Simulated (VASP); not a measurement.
## A VASP study of Nb (PBE): structure first, properties next

What structure and properties does PBE give Nb, and how near are they to the measured ones? The steps: full relaxation (PBE), second relaxation, single point with fields (PBE), band structure (PBE), total and projected DOS (PBE), core-level energies (PBE) and electric field gradients (PBE). Left out of this account: 1 further run (phonons: it ended without a result to show). The start is a cell from a database of measured crystal structures.

Main program and level: VASP 6.6.1; PBE; plane waves and PAW (Nb_sv).

**What experiment says.**

“Metal-Ceramic Beads Based on Niobium and Alumina Produced by Alginate Gelation” (2021, pmc:8509643) reports for Nb, by powder XRD, Rietveld refinement (commercial niobium raw powder with minor carbide and oxide phases): lattice constant a (a of elemental niobium) 3.3058 Å [Commercial niobium powder with minor Nb2C and NbO; possible dissolved interstitial …].

The database entry behind the starting cell differs from later determinations by our own check (about 0.8 % long, hydrogen-cycled sample), so it need not match the best structure at ambient conditions.

**1. Set-up**

Before any relaxation, the start is as follows. The structure is cubic, space group Im-3m (No. 229). The conventional cell has a = 3.328 Å, b = 3.328 Å, c = 3.328 Å, α = 90.00°, β = 90.00°, γ = 90.00°. Nearest to Nb lie 8 Nb at 2.88 Å.

**2. Full relaxation (PBE)**

Properties are meant for the cell that this level of theory prefers, so cell and atoms are relaxed first (ISIF = 3) until forces and stress are small; EDIFFG sets the threshold. PBE, the usual starting point, adds the gradient of the density.

The input, INCAR:

```
SYSTEM = Nb
PREC = Accurate
ENCUT = 400
EDIFF = 1E-06
NELM = 100
ISMEAR = 1
SIGMA = 0.2
LREAL = .FALSE.
ALGO = Normal
GGA = PE
NBANDS = 12
LORBIT = 11
LWAVE = .FALSE.
LCHARG = .FALSE.
KPAR = 2
IBRION = 2
NSW = 60
ISIF = 3
EDIFFG = -0.01
```

The input, POSCAR:

```
Nb
1.0
   -1.6639500000      1.6639500000      1.6639500000
    1.6639500000     -1.6639500000      1.6639500000
    1.6639500000      1.6639500000     -1.6639500000
Nb
1
Direct
    0.0000000000      0.0000000000      0.0000000000
```

The input, KPOINTS:

```
Automatic mesh
0
Gamma
11 11 11
0 0 0
```

The projector-augmented-wave data sets are Nb_sv (PBE family, release 64).

Run with:

```
> mpirun -np 2 vasp_std
```

Output:

```text
[banner, memory and clock lines left out]
running    2 mpi-ranks, on    1 nodes
 distrk:  each k-point on    1 cores,    2 groups
 distr:  one band on    1 cores,    1 groups

 POSCAR found type information on POSCAR Nb
 POSCAR found :  1 types and       1 ions
 LDA part: xc-table for (Slater+PW92), standard interpolation
 POSCAR, INCAR and KPOINTS ok, starting setup
 FFT: planning ... GRIDC
 FFT: planning ... GRID_SOFT
 FFT: planning ... GRID
 WAVECAR not read
 entering main loop
       N       E                     dE             d eps       ncg     rms          rms(c)
DAV:   1     0.943879548086E+02    0.94388E+02   -0.64682E+03  1352   0.897E+02
DAV:   2    -0.706961624249E+01   -0.10146E+03   -0.98200E+02  1536   0.335E+02
DAV:   3    -0.105031635638E+02   -0.34335E+01   -0.33358E+01  1972   0.522E+01
DAV:   4    -0.106506541736E+02   -0.14749E+00   -0.14686E+00  1776   0.104E+01
DAV:   5    -0.106564877704E+02   -0.58336E-02   -0.58312E-02  1980   0.164E+00    0.717E+00
DAV:   6    -0.102477463477E+02    0.40874E+00   -0.60757E-01  2108   0.947E+00    0.249E+00
DAV:   7    -0.101989529648E+02    0.48793E-01   -0.18257E-01  2224   0.510E+00    0.949E-01
DAV:   8    -0.102033623723E+02   -0.44094E-02   -0.10785E-02  1592   0.134E+00    0.669E-02
DAV:   9    -0.102033924877E+02   -0.30115E-04   -0.79044E-04  2248   0.289E-01    0.332E-02
DAV:  10    -0.102034034025E+02   -0.10915E-04   -0.16399E-05  1608   0.509E-02    0.925E-03
DAV:  11    -0.102033964597E+02    0.69428E-05   -0.25391E-06  1704   0.239E-02    0.227E-03
DAV:  12    -0.102033964163E+02    0.43411E-07   -0.92774E-08   872   0.401E-03
   1 F= -.10203396E+02 E0= -.10203101E+02  d E =-.102034E+02
 curvature:   0.00 expect dE= 0.000E+00 dE for cont linesearch  0.000E+00
 trial: gam= 0.00000 g(F)=  0.557E-63 g(S)=  0.164E-01 ort = 0.000E+00 (trialstep = 0.100E+01)
 search vector abs. value=  0.164E-01
 bond charge predicted
       N       E                     dE             d eps       ncg     rms          rms(c)
DAV:   1    -0.105267250772E+02   -0.32333E+00   -0.93191E+00  1756   0.419E+01    0.478E+00
DAV:   2    -0.102241922993E+02    0.30253E+00   -0.68883E-01  1848   0.107E+01    0.144E+00
DAV:   3    -0.101833425758E+02    0.40850E-01   -0.25669E-01  2368   0.505E+00    0.899E-01
DAV:   4    -0.101902056941E+02   -0.68631E-02   -0.65290E-03  1876   0.834E-01    0.404E-01
DAV:   5    -0.101963020880E+02   -0.60964E-02   -0.19399E-02  2144   0.888E-01    0.208E-01
DAV:   6    -0.101960334407E+02    0.26865E-03   -0.68256E-04  1736   0.298E-01    0.206E-02
DAV:   7    -0.101960400881E+02   -0.66474E-05   -0.17986E-04  2200   0.923E-02    0.113E-02
DAV:   8    -0.101960368076E+02    0.32805E-05   -0.27886E-06  1500   0.208E-02    0.253E-03
DAV:   9    -0.101960365132E+02    0.29442E-06   -0.11754E-07   868   0.483E-03
   2 F= -.10196037E+02 E0= -.10195141E+02  d E =0.735990E-02
 trial-energy change:    0.007360  1 .order    0.007562   -0.016385    0.031509
 step:   0.3479(harm=  0.3421)  dis= 0.00000  next Energy=   -10.206255 (dE=-0.286E-02)
 bond charge predicted
       N       E                     dE             d eps       ncg     rms          rms(c)
DAV:   1    -0.103511905983E+02   -0.15515E+00   -0.40262E+00  1732   0.275E+01    0.303E+00
DAV:   2    -0.102151890636E+02    0.13600E+00   -0.32647E-01  1900   0.724E+00    0.905E-01
DAV:   3    -0.102003696540E+02    0.14819E-01   -0.11245E-01  2348   0.323E+00    0.520E-01
DAV:   4    -0.102031849291E+02   -0.28153E-02   -0.23027E-03  1768   0.479E-01    0.282E-01
DAV:   5    -0.102063111802E+02   -0.31263E-02   -0.68555E-03  2224   0.508E-01    0.128E-01
DAV:   6    -0.102062971963E+02    0.13984E-04   -0.19745E-04  1520   0.170E-01    0.134E-02
DAV:   7    -0.102062927902E+02    0.44062E-05   -0.17059E-05  2180   0.354E-02    0.988E-03
DAV:   8    -0.102062943758E+02   -0.15856E-05   -0.63453E-07  1096   0.953E-03    0.545E-03
DAV:   9    -0.102062948827E+02   -0.50695E-06   -0.36771E-07   756   0.845E-03
   3 F= -.10206295E+02 E0= -.10205792E+02  d E =-.289847E-02
 curvature:  -0.17 expect dE=-0.336E-06 dE for cont linesearch -0.336E-06
 trial: gam=-0.01083 g(F)=  0.235E-63 g(S)=  0.196E-05 ort = 0.179E-03 (trialstep = 0.870E+00)
 search vector abs. value=  0.335E-09
 reached required accuracy - stopping structural energy minimisation
```

Wall time 8.8 s (2 MPI ranks of AMD EPYC 7R13 (Zen 3), shared host); peak memory 0.21 GiB; 16 s of CPU time.

Lines that name or quote the potential files are left out of all logs, and their timing lines are given in words.

From OUTCAR (step 2):

```text
ion  position               nearest neighbor table
   1  0.000  0.000  0.000-

  LATTYP: Found a body centered cubic cell.
 ALAT       =     3.3279000000

 Subroutine GETGRP returns: Found 48 space group operations
 (whereof 48 operations were pure point group operations)

The static configuration has the point symmetry O_h .

 Found     56 irreducible k-points:

   k-points           NKPTS =     56   k-points in BZ     NKDIM =     56   number of bands    NBANDS=     12

   dimension x,y,z NGX =    20 NGY =   20 NGZ =   20
   dimension x,y,z NGXF=    40 NGYF=   40 NGZF=   40

   ENCUT  =  400.0 eV  29.40 Ry    5.42 a.u.   4.70  4.70  4.70*2*pi/ulx,y,z

   NELECT =      13.0000    total number of electrons

 k-points in reciprocal lattice and weights: Automatic mesh
   0.00000000  0.00000000  0.00000000       0.001
   0.09090909  0.00000000  0.00000000       0.009
   0.18181818  0.00000000  0.00000000       0.009
   0.27272727  0.00000000  0.00000000       0.009
   0.36363636  0.00000000  0.00000000       0.009
   0.45454545  0.00000000  0.00000000       0.009
   0.09090909  0.09090909  0.00000000       0.018
   0.18181818  0.09090909  0.00000000       0.036
   0.27272727  0.09090909 -0.00000000       0.036
[...]
-0.45454545 -0.45454545  0.36363636       0.006
  -0.45454545  0.45454545  0.45454545       0.005

 average (electrostatic) potential at core
       1 -76.8807

 E-fermi :  11.0566

 k-point     1 :       0.0000    0.0000    0.0000
  band No.  band energies     occupation
      1     -43.2836      2.00000
      2     -18.5967      2.00000
      3     -18.5967      2.00000
      4     -18.5967      2.00000
      5       5.1812      2.00000
      6      11.4644     -0.01405
      7      11.4644     -0.01405
      8      11.4644     -0.01405
      9      14.3521     -0.00000
     10      14.3521     -0.00000
    ...

 k-point     2 :       0.0909    0.0000    0.0000
  band No.  band energies     occupation
      1     -43.2649      2.00000
      2     -18.7106      2.00000
      3     -18.6313      2.00000
      4     -18.5978      2.00000
      5       5.5145      2.00000
      6      11.2609     -0.05449
      7      11.4071     -0.03264
      8      11.7867     -0.00000
      9      14.0645     -0.00000
     10      14.3537     -0.00000
    ...

 k-point     3 :       0.1818    0.0000    0.0000
  band No.  band energies     occupation
    ...
      2     -19.0077      2.00000
      3     -18.7231      2.00000
      4     -18.6006      2.00000
      5       6.3861      2.00000
      6      10.7653      2.05907
      7      11.1484      0.30621
      8      12.7211     -0.00000
      9      13.7535     -0.00000
     10      14.3996     -0.00000
     11      25.8804      0.00000
    ...

  Total       -0.0036834     -0.0036834     -0.0036834      0.0000000      0.0000000     -0.0000000
  in kB       -0.3257324     -0.3257324     -0.3257324      0.0000000      0.0000000     -0.0000000
  external PRESSURE =      -0.3257324 kB  Pullay stress =       0.0000000 kB

  energy-cutoff  :      400.00
  volume of cell :       18.12
      direct lattice vectors                 reciprocal lattice vectors
    -1.654554507  1.654554507  1.654554507     0.000000000  0.302196149  0.302196149
     1.654554507 -1.654554507  1.654554507     0.302196149  0.000000000  0.302196149
     1.654554507  1.654554507 -1.654554507     0.302196149  0.302196149  0.000000000

 POSITION                                       TOTAL-FORCE (eV/Angst)
 -----------------------------------------------------------------------------------
      0.00000      0.00000      0.00000         0.000000      0.000000      0.000000
 -----------------------------------------------------------------------------------
    total drift:                                0.000000     -0.000000      0.000000

  FREE ENERGIE OF THE ION-ELECTRON SYSTEM (eV)
  ---------------------------------------------------
  free  energy   TOTEN  =       -10.2062948827 eV

  energy  without entropy=      -10.2047858451  energy(sigma->0) =      -10.20579187

 reached required accuracy - stopping structural energy minimisation

 total charge
# of ion       s       p       d       tot
------------------------------------------
    1        2.221   6.000   2.502  10.722

[... 3 further parts left out ...]
```

This run has no spin polarisation. Its electron count is odd, so without a moment it is a metal by construction. The k-mesh is coarse for a metal. The run keeps the 48 symmetry operations of its start, so it cannot find a distortion of lower symmetry.

The steps of the relaxation:

```csv
step,energy less that of the first step (eV),largest force (eV/Å),pressure (GPa),volume (Å³)
1,0.0000,0.0000,-2.93,18.43
2,0.0074,0.0000,5.91,17.55
3,-0.0029,0.0000,-0.03,18.12
```

```csv
"conventional cell, symmetrised",before,after,change
a (Å),3.328,3.309,-0.6 %
b (Å),3.328,3.309,-0.6 %
c (Å),3.328,3.309,-0.6 %
volume (Å³/atom),18.43,18.12,-1.7 %
```

Final coordinates:

```xyz
1
Lattice="-1.6546 1.6546 1.6546 1.6546 -1.6546 1.6546 1.6546 1.6546 -1.6546" Properties=species:S:1:pos:R:3 pbc="T T T"
Nb    0.0000    0.0000    0.0000
```

This step gave:

```yaml
electrons: 13
bands: 12
irreducible_k_points: 56
symmetry_operations: 48
free_energy_toten: -10.21 eV
energy_at_zero_smearing: -10.21 eV
fermi_energy: 11.06 eV
pressure: -0.03257 GPa
metallic: yes
scf_cycles_over_all_ionic_steps: 30
```

It ends with forces that vanish by symmetry and a pressure of -0.03 GPa. The volume lies -1.7 % from that of the database's start, which holds the thermal and zero-point expansion of its experiment.

**3. Second relaxation**

The basis stayed that of the start cell while the cell moved. A rerun from the cell reached resets it; the error of the finite cutoff stays.

INCAR is that of step 2.

The input, POSCAR:

```
Nb
1.0
   -1.6545545069      1.6545545069      1.6545545069
    1.6545545069     -1.6545545069      1.6545545069
    1.6545545069      1.6545545069     -1.6545545069
Nb
1
Direct
    0.0000000000      0.0000000000      0.0000000000
```

KPOINTS is that of step 2.

Run with:

```
> mpirun -np 2 vasp_std
```

Output:

```text
[... set-up lines as in an earlier step ...]
 entering main loop
       N       E                     dE             d eps       ncg     rms          rms(c)
DAV:   1     0.935484041746E+02    0.93548E+02   -0.63423E+03  1360   0.887E+02
DAV:   2    -0.704059119229E+01   -0.10059E+03   -0.97166E+02  1568   0.334E+02
DAV:   3    -0.104901951359E+02   -0.34496E+01   -0.33484E+01  1996   0.519E+01
DAV:   4    -0.106382923014E+02   -0.14810E+00   -0.14763E+00  1828   0.992E+00
DAV:   5    -0.106419814781E+02   -0.36892E-02   -0.36881E-02  1940   0.140E+00    0.734E+00
DAV:   6    -0.102467670177E+02    0.39521E+00   -0.58809E-01  2144   0.937E+00    0.257E+00
DAV:   7    -0.102001105431E+02    0.46656E-01   -0.18068E-01  2192   0.510E+00    0.943E-01
DAV:   8    -0.102047305491E+02   -0.46200E-02   -0.10808E-02  1612   0.135E+00    0.671E-02
DAV:   9    -0.102047573192E+02   -0.26770E-04   -0.80297E-04  2148   0.290E-01    0.339E-02
DAV:  10    -0.102047681447E+02   -0.10825E-04   -0.19740E-05  1600   0.546E-02    0.102E-02
DAV:  11    -0.102047609039E+02    0.72408E-05   -0.27232E-06  1700   0.250E-02    0.230E-03
DAV:  12    -0.102047608757E+02    0.28215E-07   -0.11020E-07   876   0.435E-03
   1 F= -.10204761E+02 E0= -.10204256E+02  d E =-.102048E+02
 curvature:   0.00 expect dE= 0.000E+00 dE for cont linesearch  0.000E+00
 trial: gam= 0.00000 g(F)=  0.144E-62 g(S)=  0.538E-05 ort = 0.000E+00 (trialstep = 0.100E+01)
 search vector abs. value=  0.538E-05
 reached required accuracy - stopping structural energy minimisation
```

Run time: 3.8 s. Hardware: 2 MPI ranks; peak memory 0.19 GiB; 6.6 s of CPU time.

Parts of OUTCAR (step 3):

```text
  LATTYP: Found a body centered cubic cell.
 ALAT       =     3.3091090138

The static configuration has the point symmetry O_h .

 Found     56 irreducible k-points:

   ENCUT  =  400.0 eV  29.40 Ry    5.42 a.u.   4.67  4.67  4.67*2*pi/ulx,y,z

   NELECT =      13.0000    total number of electrons

 E-fermi :  11.0570

 k-point     1 :       0.0000    0.0000    0.0000
  band No.  band energies     occupation
      1     -43.2826      2.00000
      2     -18.5962      2.00000
      3     -18.5962      2.00000
      4     -18.5962      2.00000
      5       5.1827      2.00000
      6      11.4646     -0.01412
      7      11.4646     -0.01412
      8      11.4646     -0.01412
      9      14.3522     -0.00000
     10      14.3522     -0.00000
    ...

 k-point     2 :       0.0909    0.0000    0.0000
  band No.  band energies     occupation
      1     -43.2639      2.00000
      2     -18.7101      2.00000
      3     -18.6308      2.00000
      4     -18.5972      2.00000
      5       5.5163      2.00000
      6      11.2613     -0.05443
      7      11.4073     -0.03273
      8      11.7869     -0.00000
      9      14.0647     -0.00000
     10      14.3542     -0.00000
    ...

  Total       -0.0060993     -0.0060993     -0.0060993     -0.0000000      0.0000000      0.0000000
  in kB       -0.5393722     -0.5393722     -0.5393722     -0.0000000      0.0000000      0.0000000
  external PRESSURE =      -0.5393722 kB  Pullay stress =       0.0000000 kB

 POSITION                                       TOTAL-FORCE (eV/Angst)
 -----------------------------------------------------------------------------------
      0.00000      0.00000      0.00000        -0.000000      0.000000     -0.000000
 -----------------------------------------------------------------------------------
    total drift:                                0.000000     -0.000000      0.000000

  FREE ENERGIE OF THE ION-ELECTRON SYSTEM (eV)
  ---------------------------------------------------
  free  energy   TOTEN  =       -10.2047608757 eV

  energy  without entropy=      -10.2032468788  energy(sigma->0) =      -10.20425621

 total charge
# of ion       s       p       d       tot
------------------------------------------
    1        2.220   6.000   2.503  10.723

[... 6 parts as in an earlier step ...]

[... 6 further parts left out ...]
```

Little changed from the start: no atom moved by 0.005 Å and no cell edge by 0.1 %.

This step gave:

| Property | Result |
| --- | --- |
| free energy (TOTEN) | -10.20 eV |
| energy at zero smearing | -10.20 eV |
| pressure | -0.05394 GPa |
| SCF cycles over all ionic steps | 12 |

It ends with forces that vanish by symmetry and a pressure of -0.05 GPa. The volume moved by under 0.01 %: the run met its threshold at the first step.

(Part 1 of 3 ends here.)

[Lines on the potential files, build, host, timing and source positions are cut from VASP's logs without a mark.]

[Logs are printed without paths, hosts, clocks, repeated set-up lines and the standing remarks that a program may print on its own settings, such as how far it seeks lower states.]

[Hosts, paths, dates, database ids (printed as entryN), source tags and the programs' standing remarks are cut or masked in the printed files.]

[A measured line is paired with the nearest computed mode of its activity, which favours agreement.]

[In band tables of VASP the shares of atoms and orbitals are scaled to a sum of 1 inside the atoms' spheres.]
